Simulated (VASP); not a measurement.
# CuSi31 (a cell with a defect) in VASP: further runs, part 2 of 2

VASP 6.6.1. Earlier steps stand in the parts before.

## Step 4: Single point, PBE

Contents of INCAR:

```
PREC     = Accurate       # precision mode
ENCUT    = 520            # plane-wave cutoff, eV
EDIFF    = 1E-6           # SCF threshold, eV
ISMEAR   = 0              # smearing method
SIGMA    = 0.01           # smearing width, eV
LREAL    = Auto         
LASPH    = True           # aspherical terms in the spheres
NELM     = 120            # most SCF steps
ALGO     = Normal         # electronic algorithm
ISIF     = 2              # what is computed and relaxed
LWAVE    = False          # write WAVECAR
LCHARG   = False          # write CHGCAR
GGA      = PE             # functional
NBANDS   = 90             # bands
NELECT   = 136.0        
GGA_COMPAT= False
```

Contents of KPOINTS:

```
Automatic mesh
0
Gamma
  1 1 1
  0.25 0.25 0.25
```

Contents of POSCAR:

```
CuSi31
1.0
   -5.4697269700      5.4697269700      5.4697269700
    5.4697269700     -5.4697269700      5.4697269700
    5.4697269700      5.4697269700     -5.4697269700
Si Cu
31 1
Direct
   -0.0020138439     -0.0013588183      0.2468044282
   -0.0020071968      0.2474199022     -0.0019976349
    0.0039180000      0.5014931269      0.7498642710
    0.0039324193      0.7504604699      0.5008195404
    0.2577537068      0.0082416957      0.0076411057
    0.2519884921      0.2503235407      0.7526474428
    0.2466762978      0.4843171168      0.4836276700
    0.2519609331      0.7532009637      0.2496363107
    0.5008432744     -0.0075733854      0.7487291018
    0.5012840417      0.2625244749      0.5161302250
    0.5013439407      0.5169251930      0.2621097182
    0.5008240115      0.7493083494     -0.0082623806
    0.7498610855      0.0021647956      0.4985695426
    0.7439238219      0.2513039570      0.2506958640
    0.7498029996      0.4991785602      0.0015114991
    0.7549715662      0.7380322735      0.7373094482
    0.0008857585      0.0003149770      0.4996839242
   -0.0111202061      0.2457784763      0.2451349568
    0.0008378732      0.5002735414     -0.0003089496
    0.0128546514      0.7575225657      0.7568762861
    0.2555076855      0.0088880125      0.2579184715
    0.2555823154      0.2585821755      0.0084287111
    0.2511439077      0.4967383737      0.7415980703
    0.2511914594      0.7422778187      0.4961240880
    0.5008281227      0.0003210186     -0.0002921922
    0.5008878623      0.2430599091      0.7544243244
    0.5009288476      0.7551061364      0.2424407295
    0.7504270878     -0.0082608772      0.7456440867
    0.7465233418      0.2542787586      0.5033802527
    0.7464790327      0.5039821402      0.2536806040
    0.7504197531      0.7462778308     -0.0089456783
    0.5003629020      0.4998867087      0.4993770894
```

On the command line:

```
> cat potpaw_PBE.64/Si/POTCAR potpaw_PBE.64/Cu/POTCAR > POTCAR
> mpirun -np 1 vasp_std > vasp.out
```

Run time: 1.7 min. Hardware: 1 thread of Intel Xeon 6975P-C (Granite Rapids), shared host; peak memory 0.67 GiB.

It converged, with:

| Quantity | Value |
| --- | --- |
| Free energy | -161.6303 eV |
| Largest force | 0.040 eV/Å |

Forces in eV/Å, atoms in the order of the input:
```
Si  -0.001 -0.002 -0.002
Si  -0.001  0.000 -0.003
Si   0.000 -0.007 -0.001
Si   0.003  0.000 -0.007
Si  -0.003  0.001  0.001
Si   0.001  0.002  0.000
Si   0.013 -0.022 -0.024
Si   0.002  0.004  0.001
Si   0.001  0.000  0.002
Si  -0.019  0.014 -0.029
Si  -0.026 -0.029  0.011
Si   0.002  0.001  0.002
Si  -0.001 -0.001 -0.003
Si   0.000 -0.001  0.000
Si  -0.001 -0.005  0.001
Si   0.020  0.015  0.011
Si   0.001  0.000  0.002
Si   0.000  0.001 -0.002
Si   0.000  0.004  0.001
Si   0.002  0.005  0.003
Si  -0.001  0.001  0.004
Si   0.000  0.001  0.004
Si   0.001  0.003  0.005
Si   0.000  0.003  0.002
Si  -0.001  0.000  0.000
Si  -0.002  0.001 -0.002
Si   0.002 -0.003  0.001
Si   0.003  0.005  0.002
Si  -0.002 -0.003  0.003
Si  -0.001  0.001  0.001
Si   0.002  0.000  0.005
Cu   0.007  0.010  0.012
```

Levels at points of the mesh, in eV from the Fermi level:
| k point | band 64 | band 65 | band 66 | band 67 | band 68 | band 69 | band 70 | band 71 | band 72 | band 73 |
| --- | --- | --- | --- | --- | --- | --- | --- | --- | --- | --- |
| (0.25, 0.25, 0.25) | -0.97 | -0.95 | -0.89 | -0.07 | -0.07 | 0.22 | 1.26 | 1.27 | 1.28 | 1.29 |

Caveat: the k points lie up to 0.81 Å⁻¹ apart; the cell carries a net charge on a neutralising background, which shifts energy and pressure; the cell is charged against a uniform background, so pressure and absolute levels hang on convention.

## Step 5: Single point, PBE

INCAR, as its differences from that of step 4:

```diff
@@ -13,4 +13,4 @@
 GGA      = PE             # functional
+NELECT   = 134.0        
 NBANDS   = 90             # bands
-NELECT   = 136.0        
 GGA_COMPAT= False
```

KPOINTS is that of step 4.

Contents of POSCAR:

```
CuSi31
1.0
   -5.4697269700      5.4697269700      5.4697269700
    5.4697269700     -5.4697269700      5.4697269700
    5.4697269700      5.4697269700     -5.4697269700
Si Cu
31 1
Direct
    0.0051840592      0.0032792751      0.2535324626
    0.0051347888      0.2534280635      0.0033933615
   -0.0052333668      0.4980349124      0.7482835096
   -0.0053029241      0.7482866105      0.4982030262
    0.2423007463     -0.0077248440     -0.0077406567
    0.2496487969      0.2505435575      0.7452837073
    0.2627764367      0.5176690528      0.5176222984
    0.2497665264      0.7454231121      0.2506431293
    0.4999141981      0.0064971252      0.7490361914
    0.5000412761      0.2440602810      0.4812390413
    0.4998460968      0.4809245704      0.2438607771
    0.4999511935      0.7488852013      0.0067452067
    0.7500599966     -0.0045422922      0.5006935769
    0.7573366903      0.2498126214      0.2498414050
    0.7501565159      0.5007310423     -0.0044285962
    0.7371114486      0.7548546702      0.7550296281
   -0.0001262009     -0.0006387606      0.4993861652
    0.0162378230      0.2570911826      0.2572419800
    0.0000044271      0.4994022389     -0.0005382518
   -0.0166597544      0.7406355954      0.7408236606
    0.2471534699     -0.0077254233      0.2430169814
    0.2470178938      0.2429893357     -0.0079128424
    0.2491946636      0.5030407240      0.7558127128
    0.2490319913      0.7557552440      0.5030222628
    0.4998453096     -0.0007384862     -0.0005535211
    0.4998980264      0.2580943574      0.7416810288
    0.4998409168      0.7414202456      0.2582142599
    0.7507163695      0.0065599616      0.7537897336
    0.7527482688      0.2449523231      0.4958688151
    0.7527946916      0.4958902993      0.2450572985
    0.7507957418      0.7538249972      0.0067343857
    0.4999576954      0.4993706960      0.4992720525
```

On the command line:

```
> cat potpaw_PBE.64/Si/POTCAR potpaw_PBE.64/Cu/POTCAR > POTCAR
> mpirun -np 1 vasp_std > vasp.out
```

Wall time 1.7 min (1 thread of Intel Xeon 6975P-C (Granite Rapids), shared host); peak memory 0.67 GiB.

Results (log left out):

| Quantity | Value |
| --- | --- |
| Free energy | -173.0906 eV |
| Largest force | 0.034 eV/Å |

Forces on the atoms (eV/Å):
```
Si  -0.006  0.001  0.000
Si  -0.006 -0.005  0.002
Si  -0.006  0.001 -0.005
Si  -0.007 -0.001 -0.004
Si  -0.003  0.000  0.001
Si   0.005 -0.002  0.003
Si   0.006 -0.016 -0.025
Si   0.006 -0.001 -0.008
Si  -0.002 -0.002 -0.001
Si  -0.009  0.017 -0.027
Si  -0.007 -0.016  0.024
Si  -0.002 -0.004  0.004
Si   0.006  0.006 -0.005
Si  -0.001  0.003  0.001
Si   0.005  0.000  0.005
Si   0.002  0.011  0.020
Si  -0.001  0.002 -0.001
Si   0.017 -0.002  0.006
Si  -0.001 -0.001 -0.002
Si   0.012  0.000  0.009
Si   0.004 -0.002 -0.004
Si  -0.001  0.000 -0.013
Si  -0.001  0.005 -0.005
Si   0.002 -0.005  0.012
Si  -0.001 -0.001  0.001
Si  -0.016  0.003  0.000
Si  -0.011 -0.004  0.010
Si   0.002 -0.004  0.005
Si   0.003  0.002  0.012
Si   0.000  0.006  0.000
Si   0.001  0.006 -0.013
Cu   0.010  0.002  0.000
```

Levels at points of the mesh, in eV from the Fermi level:
```tsv
k point	band 64	band 65	band 66	band 67	band 68	band 69	band 70	band 71
(0.25, 0.25, 0.25)	-0.73	-0.73	-0.68	-0.09	0.23	0.24	1.52	1.52
```

Caveat: the k points lie up to 0.81 Å⁻¹ apart; the cell carries a net charge on a neutralising background, which shifts energy and pressure; the cell is charged against a uniform background, so pressure and absolute levels hang on convention.
